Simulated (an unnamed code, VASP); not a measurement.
## Cross-check of BeTe between VASP and the unnamed code

One calculation is typed for both programs; each brings its own data sets. How far apart do they land? The cell is taken from a series of runs on this material, whose earlier steps may have relaxed, scaled, displaced or heated it; both programs get it as it stands.

Calculated with the unnamed code; plane waves, with VASP 6.6.1 beside it; PBE with D3(BJ).

## (1) Starting point

It takes space group F-43m (No. 216, cubic). The conventional cell has a = 5.581 Å, b = 5.581 Å, c = 5.581 Å, α = 90.00°, β = 90.00°, γ = 90.00°. Nearest to Be lie 4 Te at 2.42 Å. Nearest to Te lie 4 Be at 2.42 Å. Farther neighbours and most contacts between anions are not listed.

## (2) the unnamed code: relaxation of cell and atoms, PBE with D3(BJ)

The unnamed code runs on its default PAW (the set named soft_2) files.

The relaxed volume is the usual yardstick between codes: in a stiff, nearly cubic crystal its relative difference is about their pressure difference at one cell divided by the bulk modulus.

input.yaml

```yaml
crystal:
  lattice:
    - [0.0, 2.7907213891, 2.7907213891]
    - [2.7907213891, 0.0, 2.7907213891]
    - [2.7907213891, 2.7907213891, 0.0]
  atoms:
    - { symbol: Be, position: [0.0, 0.0, 0.0] }
    - { symbol: Te, position: [0.25, 0.25, 0.25] }
kpoints:
  mp_grid: { grid: [8, 8, 8] }
hamiltonian:
  xc: pbe
  dispersion: d3bj
scf:
  occupations: { method: fixed }
output:
  forces: true
  stress: true
  eigenvalues: true
relax:
  adjacent_minimum: "off"
  f_tol: 0.001
  max_steps: 60
  cell: { stress_tol: 0.01 }
```

On the command line:

```console
$ dft run input.yaml --threads 4 --pin off --max-ram 8192MiB --backend cpu --events-out ev --progress --plain --runs-dir out
```

Numbers of over 12 decimals in the logs are rounded to 6 here.

Log:

```text
Engine: dft, aarch64-unknown-linux-gnu
Pseudopotentials: kind: paw
Pseudopotential: Be, paw, valence charge 2, recommended cutoff 420 eV (normal), Be.paw
Pseudopotential: Te, paw, valence charge 16, recommended cutoff 420 eV (normal), Te.paw
Functional definition: PBE
  parameter kappa = 0.804
  parameter beta = 0.066725
  exchange = pbe_x(kappa = kappa, mu = beta*pi^2/3)
  correlation = pbe_c(beta = beta)
Crystal: 2 atoms, lattice volume = 43.469 Å³
Basis set: ecut = 420 eV, 869 PW (Γ), exchange–correlation on 54×54×54 points (8 copies of the dense FFT grid, shifted against one another)
Bands: 13, of which v1, the nominal top of the filled ones, is band 9 counted from 1 (8 counted from 0)
Symmetry: 24 space group operations
Space group: F-43m (ITA 216), of the structure as read, at distance tolerance 3.5e-5 Å
k-points: 29 of 512 (time reversal used)
Non-local potential: Be, projectors of the file, l = 0: 2, l = 1: 2, l = 2: 1
Non-local potential: Te, projectors of the file, l = 0: 2, l = 1: 2, l = 2: 2, l = 3: 2
PAW form: soft (Blöchl's): semilocal exchange-correlation on the pseudo side does not see the compensation charge
PAW one-centre angular grid: Be, 110 points (default); XC on 64 Gauss nodes
PAW one-centre angular grid: Te, 590 points (default); XC on 64 Gauss nodes
Initial density: superposition of atomic densities (neutral atoms: chi_scale 0, normalization atom), corrected by the library's trained network
Initial wavefunctions: pseudopotential atomic-orbital guess
Functional: x = pbe(κ = 0.804, μ = 0.219515), c = pbe(β = 0.066725)
SCF iter   1: F=—  HF=-7074.125768 eV  |F-HF|=—  |Δ(HF+E_count)|=         —  Δρ=4.77e-4  dr2=9.91e-5  ethr=1.77e-3  ⟨swp⟩=5.2  Hψ=2041  notcnv=0  defer=42
preconditioner: auto → none  [insulator: Δε(μ)=1.922 eV  Ē_g=10.445 eV  n_scr=14 (ndim 8)  ℏωp=15.9 eV  f_vac=0.009  ε∞_Penn≈3.3]
SCF iter   2: F=—  HF=-7074.125608 eV  |F-HF|=—  |Δ(HF+E_count)|=   1.60e-4  Δρ=3.67e-4  dr2=9.11e-5  ethr=5.50e-7  ⟨swp⟩=2.2  Hψ=939  notcnv=0  defer=52
SCF iter   3: F=—  HF=-7074.125586 eV  |F-HF|=—  |Δ(HF+E_count)|=   2.22e-5  Δρ=2.16e-4  dr2=1.97e-5  ethr=5.06e-7  ⟨swp⟩=2.0  Hψ=484  notcnv=0  defer=52
SCF iter   4: F=—  HF=-7074.125593 eV  |F-HF|=—  |Δ(HF+E_count)|=   7.32e-6  Δρ=1.14e-4  dr2=1.61e-6  ethr=1.09e-7  ⟨swp⟩=3.0  Hψ=640  notcnv=0  defer=58
SCF iter   5: F=—  HF=-7074.125610 eV  |F-HF|=—  |Δ(HF+E_count)|=   1.65e-5  Δρ=9.63e-5  dr2=7.91e-6  ethr=8.96e-9  ⟨swp⟩=2.0  Hψ=638  notcnv=0  defer=58
SCF iter   6: F=—  HF=-7074.125607 eV  |F-HF|=—  |Δ(HF+E_count)|=   2.25e-6  Δρ=5.14e-5  dr2=2.24e-6  ethr=8.96e-9  ⟨swp⟩=2.9  Hψ=625  notcnv=0  defer=58
SCF iter   7: F=-7074.125606 eV  HF=-7074.125606 eV  |F-HF|=4.69e-8  |Δ(HF+E_count)|=   8.68e-7  Δρ=8.13e-6  dr2=5.64e-8  ethr=5.56e-10  ⟨swp⟩=8.1  Hψ=2214  notcnv=0
SCF 1 converged in 7 iterations: F = -7074.125606 eV  dr2 = 5.64e-8
  greatest PAW one-centre occupation: 0.998 electrons in one spin orbital (limit 2), on the Te atom at site 1 (counted from 0), in its partial waves of l = 2
relax step   1: F+E_penalty+E_count = -7074.12560644 eV  Δ(F+E_penalty+E_count) = +0.000e0 eV  max|allowed force component| = 1.388e-16 eV/Å  Δτ_max = 0.0000 Å  P = -0.012 GPa  Ω = 43.469 Å³  (7 SCF iters, dr2 threshold 1.00e-7 eV, accepted)
[...]
relax step   2: F+E_penalty+E_count = -7074.12560857 eV  Δ(F+E_penalty+E_count) = -2.132e-6 eV  max|allowed force component| = 4.337e-17 eV/Å  Δτ_max = 0.0000 Å  P = +0.004 GPa  Ω = 43.458 Å³  energy of the carried Pulay correction = +1.776e-6 eV  (4 SCF iters, dr2 threshold 3.65e-10 eV, accepted)
[...]
relax step   3: F+E_penalty+E_count = -7074.12560857 eV  Δ(F+E_penalty+E_count) = +1.000e-11 eV  max|allowed force component| = 4.742e-17 eV/Å  Δτ_max = 0.0000 Å  P = +0.003 GPa  Ω = 43.458 Å³  stress off target by 3.47e-3 GPa  SCF on the basis re-selected at this cell (its energy is not comparable with the rows above)  (6 SCF iters)
basis re-selected at this cell: Δ(F+E_penalty+E_count) = +1.000e-11 eV, ΔP = -0.000 GPa vs the last step (what re-selecting the basis moved, of the pressure what is left beyond the Pulay correction that the steps carried, after the strain that the cell walked since its last selection, with what the two solves' SCF thresholds leave and, on support functions, any second-order correction that the steps lacked; it is no  [...]
SCF converged after 6 iterations
Free energy (F): -7074.125609 eV
Harris-Foulkes:  -7074.125609 eV  (|F-HF|=2.73e-12)
Internal energy: -7074.125609 eV  (E = F + TS)
E sigma→0 (E₀):  -7074.125609 eV
Fermi energy:    7.783321 eV
--- Per-component energies (eV) ---
  E_band       = -262.679790
  E_kinetic    = 200.583496
  E_local      = -1346.117196  (includes V_loc(G=0)·N_el)
  E_nonlocal   = -304.992119
  E_hartree    = 847.659880
  E_xc         = -143.687170
  E_vxc        = -124.565041  (∫ρ·V_xc dr)
  E_paw        = -4722.817667  (= ΣΔE_a)
  E_vpaw       = -382.908526  (= ΣTr[D̂ρ^β])
  E_aug_tail   = -0.000164  (compensation charges beyond the density's cutoff)
  E_ewald      = -1604.057690
  E_disp       = -0.696979  (pairwise vdW)
  E_smearing   = -0.000000  (= −TS)
  E_closure    = 0.000000  (closes the sum)
  Σ components = -7074.125609   (vs F -7074.125609, Δ=0.00e0)
--- Forces (eV/Å), atoms counted from 1 ---
  atom   1  Be     0.00000000    -0.00000000    -0.00000000
  atom   2  Te    -0.00000000    -0.00000000    -0.00000000
  max |Σ_I F_I| component: 9.37e-17 eV/Å
--- Stress (GPa, compression-positive) ---
        0.003468      -0.000000      -0.000000
        0.000000       0.003468       0.000000
       -0.000000       0.000000       0.003468
  P = ⅓ Tr σ = 0.0035 GPa (0.035 kbar)
--- Band table (eV; the first three rows and the last of 29) ---
  k-point 0: bands = [... 5 lower, -4.6976, 7.7833, 7.7833, 7.7833, 11.3893, 11.3893, 11.3893, 11.8103]
  k-point 1: bands = [... 5 lower, -4.5442, 6.4365, 7.5368, 7.5368, 11.3827, 11.7472, 11.7472, 13.0610]
  k-point 2: bands = [... 5 lower, -4.1196, 4.3755, 7.0808, 7.0808, 11.1739, 12.2930, 12.2930, 14.9677]
  k-point 28: bands = [... 5 lower, -2.7325, 3.0869, 3.9505, 4.4519, 13.1036, 13.3420, 13.4156, 14.1013]
--- Relaxed structure (2 steps of the walk, 2 accepted, 1 SCFs on fresh bases) ---
  F+E_penalty+E_count = -7074.12560857 eV   max|allowed force component| = 4.742e-17 eV/Å   (the final SCF, on the basis selected at the relaxed cell)
  cell:  # Å, volume = 43.4576 Å³
    - [0, 2.790477, 2.790477]
    - [2.790477, 0, 2.790477]
    - [2.790477, 2.790477, 0]
  atoms:
    - { symbol: Be, position: [0, 0, 0] }
    - { symbol: Te, position: [0.25, 0.25, 0.25] }
```

Run time: 1.7 s. Hardware: 4 threads of Arm Neoverse V2, shared host; peak memory 0.32 GiB.

The column dr2 measures how far the density is from self-consistency, as an energy; F and HF (Harris–Foulkes) agree once it is small.

## (3) VASP: relaxation of cell and atoms, PBE with D3(BJ)

The same cell, functional and mesh now go to VASP, with its own data sets.

Lines of VASP's logs that name or quote its potential files are left out.

INCAR

```
SYSTEM = BeTe
PREC = Accurate
ENCUT = 600
EDIFF = 1E-07
NELM = 120
ISMEAR = 0
SIGMA = 0.01
LREAL = .FALSE.
ALGO = Normal
GGA = PE
IVDW = 12
NBANDS = 10
LORBIT = 11
LWAVE = .FALSE.
LCHARG = .FALSE.
ISIF = 3
IBRION = 2
NSW = 80
EDIFFG = -0.005
LASPH = .TRUE.
GGA_COMPAT = .FALSE.
NELMIN = 4
EFERMI = MIDGAP
```

POSCAR

```
BeTe
1.0
    0.0000000000      2.7907210000      2.7907210000
    2.7907210000      0.0000000000      2.7907210000
    2.7907210000      2.7907210000      0.0000000000
Be Te
1 1
Direct
    0.0000000000      0.0000000000      0.0000000000
    0.2500000896      0.2500000896      0.2500000896
```

KPOINTS

```
Automatic mesh
0
Gamma
8 8 8
0 0 0
```

PAW data sets: Be and Te (PBE family, release 64).

On the command line:

```console
$ mpirun -np 1 vasp_std
```

Log:

```text
[banner, memory and clock lines left out]
running    1 mpi-ranks, on    1 nodes
 distrk:  each k-point on    1 cores,    1 groups
 distr:  one band on    1 cores,    1 groups

 POSCAR found type information on POSCAR BeTe
 POSCAR found :  2 types and       2 ions
 LDA part: xc-table for (Slater+PW92), standard interpolation
 POSCAR, INCAR and KPOINTS ok, starting setup
 FFT: planning ... GRIDC
 FFT: planning ... GRID_SOFT
 FFT: planning ... GRID
 WAVECAR not read
 entering main loop
       N       E                     dE             d eps       ncg     rms          rms(c)
DAV:   1     0.206407391344E+02    0.20641E+02   -0.35980E+03   580   0.730E+02
DAV:   2    -0.673835221138E+01   -0.27379E+02   -0.26400E+02   800   0.998E+01
DAV:   3    -0.775365382714E+01   -0.10153E+01   -0.10141E+01   754   0.210E+01
DAV:   4    -0.776208785596E+01   -0.84340E-02   -0.84334E-02   750   0.217E+00
DAV:   5    -0.776218642351E+01   -0.98568E-04   -0.98566E-04   740   0.221E-01    0.430E+00
DAV:   6    -0.764110680334E+01    0.12108E+00   -0.15308E-01   692   0.174E+00    0.257E+00
DAV:   7    -0.760584982685E+01    0.35257E-01   -0.11743E-01   690   0.163E+00    0.531E-01
DAV:   8    -0.760641230244E+01   -0.56248E-03   -0.68204E-03   648   0.516E-01    0.853E-02
DAV:   9    -0.760666511375E+01   -0.25281E-03   -0.36376E-04   690   0.124E-01    0.303E-02
DAV:  10    -0.760671974547E+01   -0.54632E-04   -0.72898E-05   644   0.472E-02    0.163E-02
DAV:  11    -0.760672207774E+01   -0.23323E-05   -0.27424E-06   776   0.102E-02    0.113E-02
DAV:  12    -0.760672443926E+01   -0.23615E-05   -0.54876E-06   640   0.149E-02    0.831E-03
DAV:  13    -0.760672453167E+01   -0.92408E-07   -0.51741E-08   720   0.177E-03
   1 F= -.83033394E+01 E0= -.83033394E+01  d E =-.830334E+01
 curvature:   0.00 expect dE= 0.000E+00 dE for cont linesearch  0.000E+00
 trial: gam= 0.00000 g(F)=  0.664E-41 g(S)=  0.121E-03 ort = 0.000E+00 (trialstep = 0.100E+01)
 search vector abs. value=  0.121E-03
 bond charge predicted
       N       E                     dE             d eps       ncg     rms          rms(c)
DAV:   1    -0.760912355274E+01   -0.23991E-02   -0.32847E-03   638   0.252E-01    0.647E-02
DAV:   2    -0.760898671371E+01    0.13684E-03   -0.28759E-04   626   0.849E-02    0.350E-02
DAV:   3    -0.760895086727E+01    0.35846E-04   -0.13750E-04   662   0.498E-02    0.149E-02
DAV:   4    -0.760894905828E+01    0.18090E-05   -0.37877E-06   640   0.122E-02    0.132E-02
DAV:   5    -0.760894766561E+01    0.13927E-05   -0.17335E-06   694   0.643E-03    0.202E-03
DAV:   6    -0.760894774244E+01   -0.76835E-07   -0.10754E-07   412   0.175E-03
   2 F= -.83033835E+01 E0= -.83033835E+01  d E =-.440919E-04
 trial-energy change:   -0.000044  1 .order   -0.000047   -0.000121    0.000026
 step:   0.8023(harm=  0.8237)  dis= 0.00000  next Energy=    -8.303386 (dE=-0.467E-04)
 reached required accuracy - stopping structural energy minimisation
```

Hardware: 1 MPI rank of Intel Xeon Platinum 8488C (Sapphire Rapids), shared host.

Parts of OUTCAR (step 3):

```text
ion  position               nearest neighbor table
   1  0.000  0.000  0.000-   2 2.42   2 2.42   2 2.42   2 2.42
   2  0.250  0.250  0.250-   1 2.42   1 2.42   1 2.42   1 2.42

  LATTYP: Found a face centered cubic cell.
 ALAT       =     5.5814420000

 Subroutine GETGRP returns: Found 24 space group operations
 (whereof 24 operations were pure point group operations)

The static configuration has the point symmetry T_d .

 Found     29 irreducible k-points:

   k-points           NKPTS =     29   k-points in BZ     NKDIM =     29   number of bands    NBANDS=     10

   dimension x,y,z NGX =    32 NGY =   32 NGZ =   32
   dimension x,y,z NGXF=    64 NGYF=   64 NGZF=   64

   ENCUT  =  600.0 eV  44.10 Ry    6.64 a.u.   7.88  7.88  7.88*2*pi/ulx,y,z

   NELECT =       8.0000    total number of electrons

 k-points in reciprocal lattice and weights: Automatic mesh
   0.00000000  0.00000000  0.00000000       0.002
   0.12500000  0.00000000  0.00000000       0.016
   0.25000000  0.00000000  0.00000000       0.016
   0.37500000  0.00000000  0.00000000       0.016
   0.50000000  0.00000000  0.00000000       0.008
   0.12500000  0.12500000  0.00000000       0.012
   0.25000000  0.12500000  0.00000000       0.047
   0.37500000  0.12500000  0.00000000       0.047
   0.50000000  0.12500000  0.00000000       0.047
[...]
-0.37500000  0.50000000  0.12500000       0.023
  -0.25000000  0.50000000  0.25000000       0.012

 Edisp (eV)   -0.69661

 average (electrostatic) potential at core
       1 -34.5074       2 -88.5461

 E-fermi :   6.3263

 k-point     1 :       0.0000    0.0000    0.0000
  band No.  band energies     occupation
      1      -7.0894      2.00000
      2       5.3696      2.00000
      3       5.3696      2.00000
      4       5.3696      2.00000
      5       8.9582      0.00000
      6       8.9582      0.00000
      7       8.9582      0.00000
      8       9.3693      0.00000
      9      13.7213      0.00000
    ...

 k-point     2 :       0.1250    0.0000    0.0000
  band No.  band energies     occupation
      1      -6.9364      2.00000
      2       4.0239      2.00000
      3       5.1235      2.00000
      4       5.1235      2.00000
      5       8.9489      0.00000
      6       9.3140      0.00000
      7       9.3140      0.00000
      8      10.6204      0.00000
      9      14.1448      0.00000
    ...

 k-point     3 :       0.2500    0.0000    0.0000
  band No.  band energies     occupation
      1      -6.5130      2.00000
      2       1.9668      2.00000
      3       4.6683      2.00000
      4       4.6683      2.00000
      5       8.7392      0.00000
      6       9.8557      0.00000
      7       9.8557      0.00000
      8      12.5273      0.00000
      9      14.4271      0.00000
    ...

 Edisp (eV)   -0.69444

  Total      -0.00873    -0.00873    -0.00873     0.00000     0.00000     0.00000
  in kB      -0.32098    -0.32098    -0.32098     0.00000     0.00000     0.00000
  external pressure =       -0.32 kB  Pullay stress =        0.00 kB

  energy-cutoff  :      600.00
  volume of cell :       43.60
      direct lattice vectors                 reciprocal lattice vectors
     0.000000000  2.793468959  2.793468959    -0.178988923  0.178988923  0.178988923
     2.793468959  0.000000000  2.793468959     0.178988923 -0.178988923  0.178988923
     2.793468959  2.793468959  0.000000000     0.178988923  0.178988923 -0.178988923

 POSITION                                       TOTAL-FORCE (eV/Angst)
 -----------------------------------------------------------------------------------
      0.00000      0.00000      0.00000         0.000000      0.000000      0.000000
      1.39673      1.39673      1.39673        -0.000000     -0.000000     -0.000000
 -----------------------------------------------------------------------------------
    total drift:                               -0.000149     -0.000149     -0.000149

  FREE ENERGIE OF THE ION-ELECTRON SYSTEM (eV)
  ---------------------------------------------------
  free  energy   TOTEN  =        -8.3033834766 eV

  energy  without entropy=       -8.3033834766  energy(sigma->0) =       -8.30338348

 reached required accuracy - stopping structural energy minimisation

 total charge
# of ion       s       p       d       tot
------------------------------------------
    1        0.380   0.591   0.000   0.971
    2        1.331   2.154   0.035   3.520
--------------------------------------------------
tot          1.711   2.744   0.035   4.491

[... 3 further parts left out ...]
```

CONTCAR:

```
BeTe
   1.00000000000000
     0.0000000000000000    2.7934689586432109    2.7934689586432109
     2.7934689586432109    0.0000000000000000    2.7934689586432109
     2.7934689586432109    2.7934689586432109    0.0000000000000000
  Be              Te
     1     1
Direct
     0.0000000000000000    0.0000000000000000    0.0000000000000000
     0.2500000896000003    0.2500000896000003    0.2500000896000003
```

The run keeps the 24 symmetry operations of its start, so it cannot find a distortion of lower symmetry.

## (4) Side by side

Known differences besides the potentials themselves: fixed occupations in the unnamed code, narrow Gaussian smearing in VASP; the data sets hold 18 valence electrons in the unnamed code (on its default PAW (the set named soft_2) files) and 8 in VASP; the cutoff is 420 eV in the unnamed code and 600 eV in VASP; the unnamed code adds a Pulay correction to the stress that steers its cell, VASP none. Total energies have different zeros and are not compared.

The two programs side by side:

```csv
quantity,unnamed code,VASP,difference
volume (Å³),43.46,43.60,-0.32 %
"edge a after relaxation, in the typed setting (Å)",3.946,3.951,-0.11 %
```

## (5) Outcome

```
difference in volume (relaxation of cell and atoms, PBE with D3(BJ)) : -0.32 %
```

In words: The difference in volume is -0.32 % (relaxation of cell and atoms, PBE with D3(BJ)), within the 1.2 % picked in this series as the mark of a large difference, as far as the stopping tolerances let one tell. The data sets hold unlike numbers of valence electrons (18 in the unnamed code and 8 in VASP), so part of the differences may come from the potentials. 1 further pair of this series is not shown here. How closely two codes agree says nothing of how well the functional describes the real material.

[Lines on the potential files, build, host, timing and source positions are cut from VASP's logs without a mark.]

[Logs are printed without paths, hosts, clocks, repeated set-up lines and the standing remarks that a program may print on its own settings, such as how far it seeks lower states.]

[Hosts, paths, dates, database ids (printed as entryN), source tags and the programs' standing remarks are cut or masked in the printed files.]

[VASP runs that did not converge can be left out without a line of their own.]
